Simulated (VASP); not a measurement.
# SrTl2 (P6_3/mmc) in VASP: notebook, part 2 of 2

VASP 6.6.1. The steps go on from the part before.

## (3) Single point, r2SCAN

This run uses another cell than the first one, of 32.22 Å³/atom.

POSCAR reads:

```
SrTl2
1.0
    5.1604135833      0.0000000000      0.0000000000
   -2.5802067916      4.4690492572      0.0000000000
    0.0000000000      0.0000000000      8.3838091200
Sr Tl
2 4
Direct
    0.0000000000      0.0000000000      0.2500000000
    0.0000000000      0.0000000000      0.7500000000
    0.3333333333      0.6666666667      0.4507345000
    0.6666666667      0.3333333333      0.9507345000
    0.3333333333      0.6666666667      0.0492655000
    0.6666666667      0.3333333333      0.5492655000
```

INCAR.step1 reads:

```
  PREC = Accurate
  ENCUT = 520
  ISMEAR = -1
  SIGMA = 0.1
  LREAL = F
  LASPH = T
  NELM = 60
  NBANDS = 45
  GGA = PE
  ALGO = Normal
  EDIFF = 1E-4
  LWAVE = T
  LCHARG = F
```

INCAR.step2 reads:

```
  PREC = Accurate
  ENCUT = 520
  EDIFF = 1E-6
  ISMEAR = -1
  SIGMA = 0.1
  LREAL = F
  LASPH = T
  NELM = 60
  ALGO = Normal
  ISIF = 2
  LWAVE = F
  LCHARG = F
  METAGGA = R2SCAN
  LMIXTAU = T
  NBANDS = 45
  ISTART = 1
```

KPOINTS reads:

```
Automatic mesh
0
Gamma
  8 8 4
```

Potentials or basis: VASP PAW PBE potentials, release 64 (Sr_sv, Tl_d).

On the command line:

```
$ cat potpaw_PBE.64/Sr_sv/POTCAR potpaw_PBE.64/Tl_d/POTCAR > POTCAR
$ cp INCAR.step1 INCAR
$ mpirun -np 1 vasp_std > vasp.out
$ cp INCAR.step2 INCAR
$ mpirun -np 1 vasp_std > vasp.out
```

OUTCAR:

```text
PREC = Accurate
   ENCUT = 520
   EDIFF = 1E-6
   ISMEAR = -1
   LREAL = F
   LASPH = T
   NELM = 60
   ISIF = 2
   METAGGA = R2SCAN
   ISTART = 1

 ion  position               nearest neighbor table
   1  0.000  0.000  0.250-   3 3.42   5 3.42   3 3.42   5 3.42   3 3.42   5 3.42   4 3.90   6 3.90
                             4 3.90   6 3.90   4 3.90   6 3.90   2 4.19   2 4.19
   2  0.000  0.000  0.750-   4 3.42   6 3.42   4 3.42   6 3.42   4 3.42   6 3.42   5 3.90   3 3.90
                             3 3.90   5 3.90   3 3.90   5 3.90   1 4.19   1 4.19
   3  0.333  0.667  0.451-   6 3.09   6 3.09   6 3.09   5 3.37   1 3.42   1 3.42   1 3.42   2 3.90
                             2 3.90   2 3.90
   4  0.667  0.333  0.951-   5 3.09   5 3.09   5 3.09   6 3.37   2 3.42   2 3.42   2 3.42   1 3.90
                             1 3.90   1 3.90
   5  0.333  0.667  0.049-   4 3.09   4 3.09   4 3.09   3 3.37   1 3.42   1 3.42   1 3.42   2 3.90
                             2 3.90   2 3.90
   6  0.667  0.333  0.549-   3 3.09   3 3.09   3 3.09   4 3.37   2 3.42   2 3.42   2 3.42   1 3.90
                             1 3.90   1 3.90

  LATTYP: Found a hexagonal cell.
 ALAT       =     5.1604135833
 C/A-ratio  =     1.6246389916

  Lattice vectors:

 A1 = (   5.1604135833,   0.0000000000,   0.0000000000)
 A2 = (  -2.5802067916,   4.4690492572,   0.0000000000)
 A3 = (   0.0000000000,   0.0000000000,   8.3838091200)

Analysis of symmetry for initial positions (statically):
=====================================================================
 Subroutine PRICEL returns:
 Original cell was already a primitive cell.

 Routine SETGRP: Setting up the symmetry group for a
 hexagonal supercell.

 Subroutine GETGRP returns: Found 24 space group operations
 (whereof 12 operations were pure point group operations)
 out of a pool of 24 trial point group operations.

The static configuration has the point symmetry D_3d.
 The point group associated with its full space group is D_6h.

[... 143 lines left out ...]
  Fermi-wavevector in a.u.,A,eV,Ry     =   1.177801  2.225722 18.874214  1.387216
  Thomas-Fermi vector in A             =   2.314141
   LORBIT       =      0    0 simple, 1 ext, 2 COOP (PROOUT), +10 PAW based schemes
   METAGGA = R2SCAN    functional components
   LHFCALC =     F    Hartree Fock is set to
   AEXX    =    0.0000 exact exchange contribution
   IVDW    =     0    specifies the selected vdW correction
   LEPSILON=     F    determine dielectric tensor
   LRPA    =     F    only Hartree local field effects (RPA)
 non-spin polarized calculation
  energy-cutoff  :      520.00
  volume of cell :      193.35
 maximum number of plane-waves:      5275
 NGX is ok and might be reduce to    40
   NGX = 19   NGY = 19   NGZ = 31

 number of electron      72.0000005 magnetization

 Free energy of the ion-electron system (eV)
  ---------------------------------------------------
  ext. energy  EPLUGINS =         0.00000000
  ---------------------------------------------------
  free energy    TOTEN  =      -245.61808780 eV

  energy without entropy =     -245.56799033  energy(sigma->0) =     -245.59303907

 E-fermi :   5.0516     XC(G=0):  -9.9960

 val. band max:        4.9968291893   @ k =   0.3750  -0.0000   0.2500
 cond. band min:       5.0658291278   @ k =   0.2500  -0.0000   0.2500
 fundamental gap:      0.0689999385
 Fermi energy:         5.0516070519

 k-point     1 :       0.0000    0.0000    0.0000
  band No.  band energies     occupation
      1     -32.6649      2.00000
      2     -32.6585      2.00000
      3     -14.1657      2.00000
      4     -14.0610      2.00000
      5     -14.0610      2.00000
      6     -14.0453      2.00000
[... 1141 lines left out ...]
     44       8.7784      0.00000
     45       9.3635      0.00000

 [... further k-points ...]

------------------------ aborting loop because EDIFF is reached ----------------------------------------

  FORCE on cell =-STRESS in cart. coord.  units (eV):
  Direction    XX          YY          ZZ          XY          YZ          ZX
  --------------------------------------------------------------------------------------
  -------------------------------------------------------------------------------------
  Total       -0.9060530     -0.9060530     -0.5006512     -0.0000000     -0.0000000      0.0000000
  in kB       -7.5079809     -7.5079809     -4.1486307     -0.0000000     -0.0000000      0.0000000
  external PRESSURE =      -6.3881975 kB  Pullay stress =       0.0000000 kB

 VOLUME and BASIS-vectors are now :
 -----------------------------------------------------------------------------
  energy-cutoff  :      520.00
  volume of cell :      193.35
      direct lattice vectors                 reciprocal lattice vectors
     5.160413583  0.000000000  0.000000000     0.193782918  0.111880620  0.000000000
    -2.580206792  4.469049257  0.000000000     0.000000000  0.223761239  0.000000000
     0.000000000  0.000000000  8.383809120     0.000000000  0.000000000  0.119277525

 POSITION                                       TOTAL-FORCE (eV/Angst)
 -----------------------------------------------------------------------------------
      0.00000      0.00000      2.09595        -0.000000     -0.000000     -0.000000
      0.00000      0.00000      6.28786         0.000000     -0.000000     -0.000000
     -0.00000      2.97937      3.77887        -0.000000     -0.000000     -0.004323
      2.58021      1.48968      7.97078        -0.000000     -0.000000     -0.004323
     -0.00000      2.97937      0.41303         0.000000      0.000000      0.004323
      2.58021      1.48968      4.60494         0.000000      0.000000      0.004323
 -----------------------------------------------------------------------------------
    total drift:                                0.000000     -0.000000      0.000000

  FREE ENERGIE OF THE ION-ELECTRON SYSTEM (eV)
  ---------------------------------------------------
  free  energy   TOTEN  =      -245.6180878039 eV

  energy  without entropy=     -245.5679903263  energy(sigma->0) =     -245.59303907
```

Wall time 13 min (1 thread of Intel Xeon Platinum 8559C (Emerald Rapids), shared host); peak memory 0.47 GiB.

Results:

```
Free energy            : -245.6181 eV
Pressure               : -0.6 GPa
Largest force          : 0.004 eV/Å
Band gap on the k mesh : zero (bands 36 and 37 overlap by 0.88 eV)
```

Forces in eV/Å, atoms in the order of the input:
```
Sr   0.000  0.000  0.000
Sr   0.000  0.000  0.000
Tl   0.000  0.000 -0.004
Tl   0.000  0.000 -0.004
Tl   0.000  0.000  0.004
Tl   0.000  0.000  0.004
```

Stress tensor (GPa, compression positive):
```
-0.75  0.00  0.00
 0.00 -0.75  0.00
 0.00  0.00 -0.41
```

Caveat: the PAW data sets were made with another functional, which shifts forces and pressure a little; spin-orbit coupling is left out, which moves the levels of the heavy elements.

The gap in the log of VASP goes by the Fermi energy; the results here count the filled bands.